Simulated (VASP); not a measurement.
# LiRh (P-6m2) in VASP: further runs

The runs below take LiRh through single point, relaxation of cell and atoms, with PBEsol.

All numbers are computed with VASP 6.6.1; they aren't measurements. Logs are shortened: lines on timing, memory, paths and dates and some standing lists are left out, and cuts for length are marked.

### 1 The cell of the first run

Symmetry: P-6m2, No. 187, hexagonal system. The conventional cell has a = 2.626 Å, b = 2.626 Å, c = 4.326 Å, α = 90.00°, β = 90.00°, γ = 120.00°. Within 3.5 Å of Li (site symmetry -6m2) lie 6 Li at 2.63 Å and 6 Rh at 2.64 Å. Within 3.5 Å of Rh (site symmetry -6m2) lie 6 Rh at 2.63 Å and 6 Li at 2.64 Å.

### 2 Single point, PBEsol

Contents of INCAR:

```
SYSTEM = LiRh
PREC     = Accurate       ! precision mode
ENCUT    = 520            ! plane-wave cutoff, eV
EDIFF    = 1E-6           ! SCF threshold, eV
ISMEAR   = 0              ! smearing method
SIGMA    = 0.1            ! smearing width, eV
LREAL    = .FALSE.        ! projectors in reciprocal space
LASPH    = .TRUE.         ! aspherical terms in the spheres
NELM     = 100            ! most SCF steps
ALGO     = Normal         ! electronic algorithm
ISIF     = 2              ! what is computed and relaxed
LWAVE    = .FALSE.        ! write WAVECAR
LCHARG   = .TRUE.         ! write CHGCAR
GGA      = PS             ! functional
LELF     = .TRUE.         ! ELF
LVHAR    = .TRUE.       
NBANDS   = 16             ! bands
```

Contents of KPOINTS:

```
regular mesh
0
G
  18 18 10
  0 0 0
```

Contents of POSCAR:

```
LiRh
1.0
    2.6256574508      0.0000000000      0.0000000000
   -1.3128287254      2.2738860540      0.0000000000
    0.0000000000      0.0000000000      4.3259960076
Li Rh
1 1
Direct
    0.0000000000      0.0000000000      0.5000000000
    0.6666666667      0.3333333333      0.0000000000
```

Potentials or basis: VASP PAW PBE potentials, release 64 (Li_sv, Rh_pv).

The run is started by

```
cat potpaw_PBE.64/Li_sv/POTCAR potpaw_PBE.64/Rh_pv/POTCAR > POTCAR
mpirun -np 1 vasp_std > vasp.out
```

OUTCAR:

```text
SYSTEM = LiRh
   PREC = Accurate
   ENCUT = 520
   EDIFF = 1E-6
   ISMEAR = 0
   LREAL = .FALSE.
   LASPH = .TRUE.
   NELM = 100
   ISIF = 2
   GGA = PS

 ion  position               nearest neighbor table
   1  0.000  0.000  0.500-   2 2.64   2 2.64   2 2.64   2 2.64   2 2.64   2 2.64
   2  0.667  0.333  0.000-   1 2.64   1 2.64   1 2.64   1 2.64   1 2.64   1 2.64

  LATTYP: Found a hexagonal cell.
 ALAT       =     2.6256574508
 C/A-ratio  =     1.6475858289

  Lattice vectors:

 A1 = (   2.6256574508,   0.0000000000,   0.0000000000)
 A2 = (  -1.3128287254,   2.2738860540,   0.0000000000)
 A3 = (   0.0000000000,   0.0000000000,   4.3259960076)

Analysis of symmetry for initial positions (statically):
=====================================================================
 Subroutine PRICEL returns:
 Original cell was already a primitive cell.

 Routine SETGRP: Setting up the symmetry group for a
 hexagonal supercell.

 Subroutine GETGRP returns: Found 12 space group operations
 (whereof 12 operations were pure point group operations)
 out of a pool of 24 trial point group operations.

The static configuration has the point symmetry D_3h.

Analysis of symmetry for dynamics (positions and initial velocities):
=====================================================================
 Subroutine PRICEL returns:
 Original cell was already a primitive cell.

 Routine SETGRP: Setting up the symmetry group for a
 hexagonal supercell.

 Subroutine GETGRP returns: Found 12 space group operations
 (whereof 12 operations were pure point group operations)
 out of a pool of 24 trial point group operations.

The dynamic configuration has the point symmetry D_3h.

 Subroutine INISYM returns: Found 12 space group operations
 (whereof 12 operations are pure point group operations),
 and found     1 'primitive' translations

----------------------------------------------------------------------------------------

                                     Primitive cell

  volume of cell :      25.8281

  direct lattice vectors                    reciprocal lattice vectors
     2.625657451  0.000000000  0.000000000     0.380856992  0.219887887  0.000000000
    -1.312828725  2.273886054  0.000000000     0.000000000  0.439775774  0.000000000
     0.000000000  0.000000000  4.325996008     0.000000000  0.000000000  0.231160639

  length of vectors
     2.625657451  2.625657451  4.325996008     0.439775774  0.439775774  0.231160639

  position of ions in fractional coordinates (direct lattice)
     0.000000000  0.000000000  0.500000000
     0.666666667  0.333333333  0.000000000

  ion indices of the primitive-cell ions
   primitive index   ion index
                 1           1
                 2           2

----------------------------------------------------------------------------------------

 KPOINTS: regular mesh

Automatic generation of k-mesh.
 Grid dimensions read from file:
 generate k-points for:   18   18   10

 Generating k-lattice:

  Cartesian coordinates                     Fractional coordinates (reciprocal lattice)
     0.021158722  0.012215994  0.000000000     0.055555556  0.000000000  0.000000000
     0.000000000  0.024431987  0.000000000     0.000000000  0.055555556  0.000000000
     0.000000000  0.000000000  0.023116064     0.000000000  0.000000000  0.100000000

  Length of vectors
     0.024431987  0.024431987  0.023116064

  Shift w.r.t. Gamma in fractional coordinates (k-lattice)
     0.000000000  0.000000000  0.000000000

 Subroutine IBZKPT returns following result:
 ===========================================

 Found    222 irreducible k-points:

 Following reciprocal coordinates:
            Coordinates               Weight
  0.000000  0.000000  0.000000      1.000000
  0.055556  0.000000  0.000000      6.000000
  0.111111  0.000000  0.000000      6.000000
  0.166667  0.000000  0.000000      6.000000
  0.222222  0.000000  0.000000      6.000000
  0.277778  0.000000  0.000000      6.000000
[... 16 lines left out ...]
  0.333333  0.111111  0.000000     12.000000
  0.388889  0.111111  0.000000     12.000000
 [... further k-points ...]
   k-points           NKPTS =    222   k-points in BZ     NKDIM =    222   number of bands    NBANDS=     16
   number of dos      NEDOS =    301   number of ions     NIONS =      2
   total plane-waves  NPLWV =  12800
   dimension x,y,z NGX =    20 NGY =   20 NGZ =   32
   dimension x,y,z NGXF=    40 NGYF=   40 NGZF=   64
   ions per type =               1   1
   NGX,Y,Z   is equivalent  to a cutoff of  12.66, 12.66, 12.30 a.u.
   NGXF,Y,Z  is equivalent  to a cutoff of  25.33, 25.33, 24.59 a.u.
 SYSTEM =  LiRh
   PREC   = accura    normal or accurate (medium, high low for compatibility)
   ISTART =      0    job   : 0-new  1-cont  2-samecut
   ICHARG =      2    charge: 1-file 2-atom 10-const
   ISPIN  =      1    spin polarized calculation?
   LNONCOLLINEAR =      F non collinear calculations
   LSORBIT =      F    spin-orbit coupling
   LASPH  =      T    aspherical Exc in radial PAW
   ENCUT  =  520.0 eV  38.22 Ry    6.18 a.u.   4.88  4.88  8.04*2*pi/ulx,y,z
   NELM   =    100;   NELMIN=  2; NELMDL= -5     # of ELM steps
   EDIFF  = 0.1E-05   stopping-criterion for ELM
   LREAL  =      F    real-space projection
   EDIFFG = 0.1E-04   stopping-criterion for IOM
   NSW    =      0    number of steps for IOM
   IBRION =     -1    ionic relax: 0-MD 1-quasi-New 2-CG
   NFREE  =      0    steps in history (QN), initial steepest desc. (CG)
   ISIF   =      2    stress and relaxation
   ISYM   =      2    0-nonsym 1-usesym 2-fastsym
   POTIM  = 0.5000    time-step for ionic-motion
   TEBEG  =    0.0;   TEEND  =   0.0 temperature during run
   PSTRESS=    0.0 pullay stress
   NELECT =      18.0000    total number of electrons
   NUPDOWN=      -1.0000    fix difference up-down
   EMIN   =  10.00;   EMAX   =-10.00  energy-range for DOS
   EFERMI =   0.00;   METHOD = LEGACY
   ISMEAR =     0;   SIGMA  =   0.10  broadening in eV -4-tet -1-fermi 0-gaus
   EFERMI_NEDOS =   21; number of points for ismear=-14 and -15
   IALGO  =     38    algorithm
   IMIX   =      4    mixing-type and parameters
     AMIX     =   0.40;   BMIX     =  1.00
     AMIX_MAG =   1.60;   BMIX_MAG =  1.00
  volume/ion in A,a.u.               =      12.91        87.15
  Fermi-wavevector in a.u.,A,eV,Ry     =   1.451448  2.742838 28.663397  2.106700
  Thomas-Fermi vector in A             =   2.568944
   LORBIT       =      0    0 simple, 1 ext, 2 COOP (PROOUT), +10 PAW based schemes
   GGA     = PS    functional components
   LHFCALC =     F    Hartree Fock is set to
   AEXX    =    0.0000 exact exchange contribution
   IVDW    =     0    specifies the selected vdW correction
   LEPSILON=     F    determine dielectric tensor
   LRPA    =     F    only Hartree local field effects (RPA)
 non-spin polarized calculation
 Gauss-broadening in eV      SIGMA  =   0.10
  energy-cutoff  :      520.00
  volume of cell :       25.83
 maximum number of plane-waves:       711
 NGX is ok and might be reduce to    20
   NGX =  9   NGY =  9   NGZ = 17

 number of electron      18.0000009 magnetization

 Free energy of the ion-electron system (eV)
  ---------------------------------------------------
  ext. energy  EPLUGINS =         0.00000000
  ---------------------------------------------------
  free energy    TOTEN  =       -10.37999647 eV

  energy without entropy =      -10.37393583  energy(sigma->0) =      -10.37696615

 E-fermi :   6.7516     XC(G=0): -11.5114

 val. band max:        6.7490335863   @ k =   0.1111   0.1111   0.1000
 cond. band min:       6.7539377207   @ k =   0.1111   0.1111   0.0000
 fundamental gap:      0.0049041344
 Fermi energy:         6.7516283448

 k-point     1 :       0.0000    0.0000    0.0000
  band No.  band energies     occupation
      1     -38.9495      2.00000
      2     -38.9132      2.00000
      3     -38.9132      2.00000
      4     -37.7941      2.00000
      5       0.6635      2.00000
      6       3.0356      2.00000
[... 8 lines left out ...]
     15      25.4565      0.00000
     16      27.7885      0.00000

 k-point     2 :       0.0556    0.0000    0.0000
  band No.  band energies     occupation
      1     -38.9463      2.00000
      2     -38.9355      2.00000
      3     -38.9184      2.00000
      4     -37.7918      2.00000
      5       0.7809      2.00000
      6       3.0811      2.00000
[... 8 lines left out ...]
     15      25.0805      0.00000
     16      27.8834      0.00000

 k-point     3 :       0.1111    0.0000    0.0000
  band No.  band energies     occupation
      1     -38.9996      2.00000
      2     -38.9374      2.00000
      3     -38.9334      2.00000
      4     -37.7853      2.00000
      5       1.1154      2.00000
      6       3.2111      2.00000
[... 8 lines left out ...]
     15      25.2802      0.00000
     16      27.8497      0.00000

 k-point     4 :       0.1667    0.0000    0.0000
  band No.  band energies     occupation
      1     -39.0969      2.00000
      2     -38.9563      2.00000
      3     -38.9236      2.00000
      4     -37.7755      2.00000
      5       1.6006      2.00000
      6       3.3825      2.00000
[... 8 lines left out ...]
     15      25.7911      0.00000
     16      26.5132      0.00000

 k-point     5 :       0.2222    0.0000    0.0000
  band No.  band energies     occupation
      1     -39.2150      2.00000
      2     -38.9844      2.00000
      3     -38.9067      2.00000
      4     -37.7636      2.00000
      5       2.0643      2.00000
      6       3.4887      2.00000
[... 8 lines left out ...]
     15      24.8999      0.00000
     16      26.0760      0.00000

 k-point     6 :       0.2778    0.0000    0.0000
  band No.  band energies     occupation
      1     -39.3390      2.00000
      2     -39.0141      2.00000
      3     -38.8886      2.00000
      4     -37.7510      2.00000
      5       2.2225      2.00000
      6       3.6853      2.00000
[... 8 lines left out ...]
     15      23.3731      0.00000
     16      25.7647      0.00000
[... 267 lines left out ...]
 k-point    21 :       0.2222    0.1111    0.0000
  band No.  band energies     occupation
      1     -39.3518      2.00000
      2     -39.0491      2.00000
      3     -38.8831      2.00000
      4     -37.7472      2.00000
      5       2.6686      2.00000
      6       3.7105      2.00000
[... 8 lines left out ...]
     15      23.3436      0.00000
     16      26.6540      0.00000

 k-point    22 :       0.2778    0.1111    0.0000
  band No.  band energies     occupation
      1     -39.4511      2.00000
      2     -39.0844      2.00000
      3     -38.8671      2.00000
      4     -37.7361      2.00000
      5       2.5073      2.00000
      6       3.6194      2.00000
[... 8 lines left out ...]
     15      22.0658      0.00000
     16      25.1512      0.00000

 k-point    23 :       0.3333    0.1111    0.0000
  band No.  band energies     occupation
      1     -39.5313      2.00000
      2     -39.1131      2.00000
      3     -38.8540      2.00000
      4     -37.7272      2.00000
      5       2.2982      2.00000
      6       3.3853      2.00000
[... 8 lines left out ...]
     15      20.8690      0.00000
     16      23.5348      0.00000

 k-point    24 :       0.3889    0.1111    0.0000
  band No.  band energies     occupation
      1     -39.5833      2.00000
      2     -39.1318      2.00000
      3     -38.8455      2.00000
      4     -37.7214      2.00000
      5       2.1529      2.00000
      6       3.2431      2.00000
[... 8 lines left out ...]
     15      19.8912      0.00000
     16      22.3258      0.00000

 [... further k-points ...]

------------------------ aborting loop because EDIFF is reached ----------------------------------------

  FORCE on cell =-STRESS in cart. coord.  units (eV):
  Direction    XX          YY          ZZ          XY          YZ          ZX
  --------------------------------------------------------------------------------------
  -------------------------------------------------------------------------------------
  Total       -0.0155164     -0.0155164      0.0067979      0.0000000      0.0000000     -0.0000000
  in kB       -0.9625153     -0.9625153      0.4216868      0.0000000      0.0000000     -0.0000000
  external PRESSURE =      -0.5011146 kB  Pullay stress =       0.0000000 kB

 VOLUME and BASIS-vectors are now :
 -----------------------------------------------------------------------------
  energy-cutoff  :      520.00
  volume of cell :       25.83
      direct lattice vectors                 reciprocal lattice vectors
     2.625657451  0.000000000  0.000000000     0.380856992  0.219887887  0.000000000
    -1.312828725  2.273886054  0.000000000     0.000000000  0.439775774  0.000000000
     0.000000000  0.000000000  4.325996008     0.000000000  0.000000000  0.231160639

 POSITION                                       TOTAL-FORCE (eV/Angst)
 -----------------------------------------------------------------------------------
      0.00000      0.00000      2.16300        -0.000000      0.000000      0.000000
      1.31283      0.75796      0.00000         0.000000     -0.000000      0.000000
 -----------------------------------------------------------------------------------
    total drift:                                0.000000     -0.000000      0.000000

  FREE ENERGIE OF THE ION-ELECTRON SYSTEM (eV)
  ---------------------------------------------------
  free  energy   TOTEN  =       -10.3799964699 eV

  energy  without entropy=      -10.3739358336  energy(sigma->0) =      -10.37696615
```

Wall time 31 s (1 thread of Intel Xeon 6975P-C (Granite Rapids), shared host); peak memory 0.2 GiB.

What came out:

```
Free energy            : -10.3800 eV
Band gap on the k mesh : zero (bands 9 and 10 overlap by 1.89 eV)
```

Levels at points of the mesh, in eV from the Fermi level:
| k point | band 5 | band 6 | band 7 | band 8 | band 9 | band 10 | band 11 | band 12 | band 13 | band 14 |
| --- | --- | --- | --- | --- | --- | --- | --- | --- | --- | --- |
| (0.00, 0.00, 0.00) | -6.09 | -3.72 | -2.17 | -2.17 | 0.31 | 0.31 | 0.65 | 7.66 | 17.68 | 18.70 |
| (0.50, 0.00, 0.00) | -5.04 | -3.70 | -2.02 | -0.43 | 1.57 | 1.63 | 5.01 | 8.10 | 10.36 | 12.65 |
| (0.00, 0.00, 0.50) | -5.85 | -2.54 | -2.16 | -2.16 | -2.05 | 0.28 | 0.28 | 12.08 | 14.92 | 17.73 |
| (0.50, 0.00, 0.50) | -5.01 | -3.86 | -0.73 | -0.51 | 1.63 | 1.81 | 2.42 | 8.57 | 8.72 | 14.83 |

Caveat: the cutoff is under 1.25 times the usual one of these potentials, so pressure, stress and relaxed cells hold a basis-set (Pulay) error; the PAW data sets were made with another functional, which shifts forces and pressure a little.

### 3 Relaxation of cell and atoms, PBEsol

This run uses another cell than the first one, of 13.18 Å³/atom.

Contents of INCAR:

```
ALGO = Normal
EDIFF = 1E-6
EDIFFG = -0.002
ENCUT = 600
GGA = PS
IBRION = 2
ISIF = 3
ISMEAR = 0
LASPH = True
LCHARG = False
LREAL = False
LWAVE = False
NELM = 100
NSW = 100
PREC = Accurate
SIGMA = 0.1
```

Contents of KPOINTS:

```
k-points
0
Gamma
  18 18 10
```

Contents of POSCAR:

```
LiRh
1.0
    2.6523004600      0.0000000000      0.0000000000
   -1.3261502300      2.2969595770      0.0000000000
    0.0000000000      0.0000000000      4.3266044100
Li Rh
1 1
Direct
    0.0000000000      0.0000000000      0.5000000000
    0.6666666700      0.3333333300      0.0000000000
```

Potentials or basis: VASP PAW PBE potentials, release 64 (Li_sv, Rh_pv).

The run is started by

```
cat potpaw_PBE.64/Li_sv/POTCAR potpaw_PBE.64/Rh_pv/POTCAR > POTCAR
mpirun -np 1 vasp_std > vasp.out
```

It took 2.7 min on 1 thread of Intel Xeon 6975P-C (Granite Rapids), shared host; peak memory 0.24 GiB.

Results (log left out):

| Item | Value |
| --- | --- |
| Free energy | -10.3821 eV |
| Relaxed volume | 12.90 Å³/atom |
| Relaxed cell | a = 2.625 Å, b = 2.625 Å, c = 4.325 Å, α = 90.00°, β = 90.00°, γ = 120.00° |
| Space group after relaxing (to 0.1 Å) | P-6m2 (No. 187) |
| Energy gained by relaxing | 3.8 meV/atom |
| Ionic steps | 14 |
| Pressure after relaxing | 0.0 GPa |
| Band gap on the k mesh | zero (bands 9 and 10 overlap by 1.89 eV) |

The path:
| step | energy change (eV) | largest force (eV/Å) | pressure (GPa) | volume (Å³) |
| --- | --- | --- | --- | --- |
| 1 | 0.0000 | 0.0000 | -3.09 | 26.36 |
| 2 | -0.0041 | 0.0000 | 2.38 | 25.40 |
| 3 | -0.0076 | 0.0000 | 0.05 | 25.78 |
| 4 | -0.0076 | 0.0000 | 0.14 | 25.76 |
| 5 | -0.0076 | 0.0000 | -0.09 | 25.80 |
| 6 | -0.0076 | 0.0000 | -0.03 | 25.80 |
| 7 | -0.0076 | 0.0000 | -0.09 | 25.80 |
| 8 | -0.0076 | 0.0000 | 0.16 | 25.77 |
| 9 | -0.0076 | 0.0000 | 0.01 | 25.79 |
| 10 | -0.0076 | 0.0000 | 0.08 | 25.79 |
| 11 | -0.0076 | 0.0000 | -0.01 | 25.79 |
| 12 | -0.0076 | 0.0000 | 0.05 | 25.79 |
| 13 | -0.0077 | 0.0000 | -0.03 | 25.80 |
| 14 | -0.0077 | 0.0000 | -0.01 | 25.80 |

Final structure:
```
Li Rh
1.0
     2.62466    0.00000    0.00000
    -1.31233    2.27302    0.00000
     0.00000    0.00000    4.32452
Li Rh
1 1
Direct
  0.00000 0.00000 0.50000
  0.66667 0.33333 0.00000
```

Levels at points of the mesh, in eV from the Fermi level:
```csv
k point,band 6,band 7,band 8,band 9,band 10,band 11,band 12,band 13
"(0.00, 0.00, 0.00)",-3.72,-2.17,-2.17,0.31,0.31,0.65,7.66,17.69
"(0.50, 0.00, 0.00)",-3.70,-2.02,-0.43,1.57,1.63,5.02,8.10,10.36
"(0.00, 0.00, 0.50)",-2.55,-2.16,-2.16,-2.05,0.28,0.28,12.09,14.93
"(0.50, 0.00, 0.50)",-3.87,-0.73,-0.51,1.63,1.81,2.42,8.58,8.73
```

Caveat: the cutoff is under 1.25 times the usual one of these potentials, so pressure, stress and relaxed cells hold a basis-set (Pulay) error; the PAW data sets were made with another functional, which shifts forces and pressure a little.
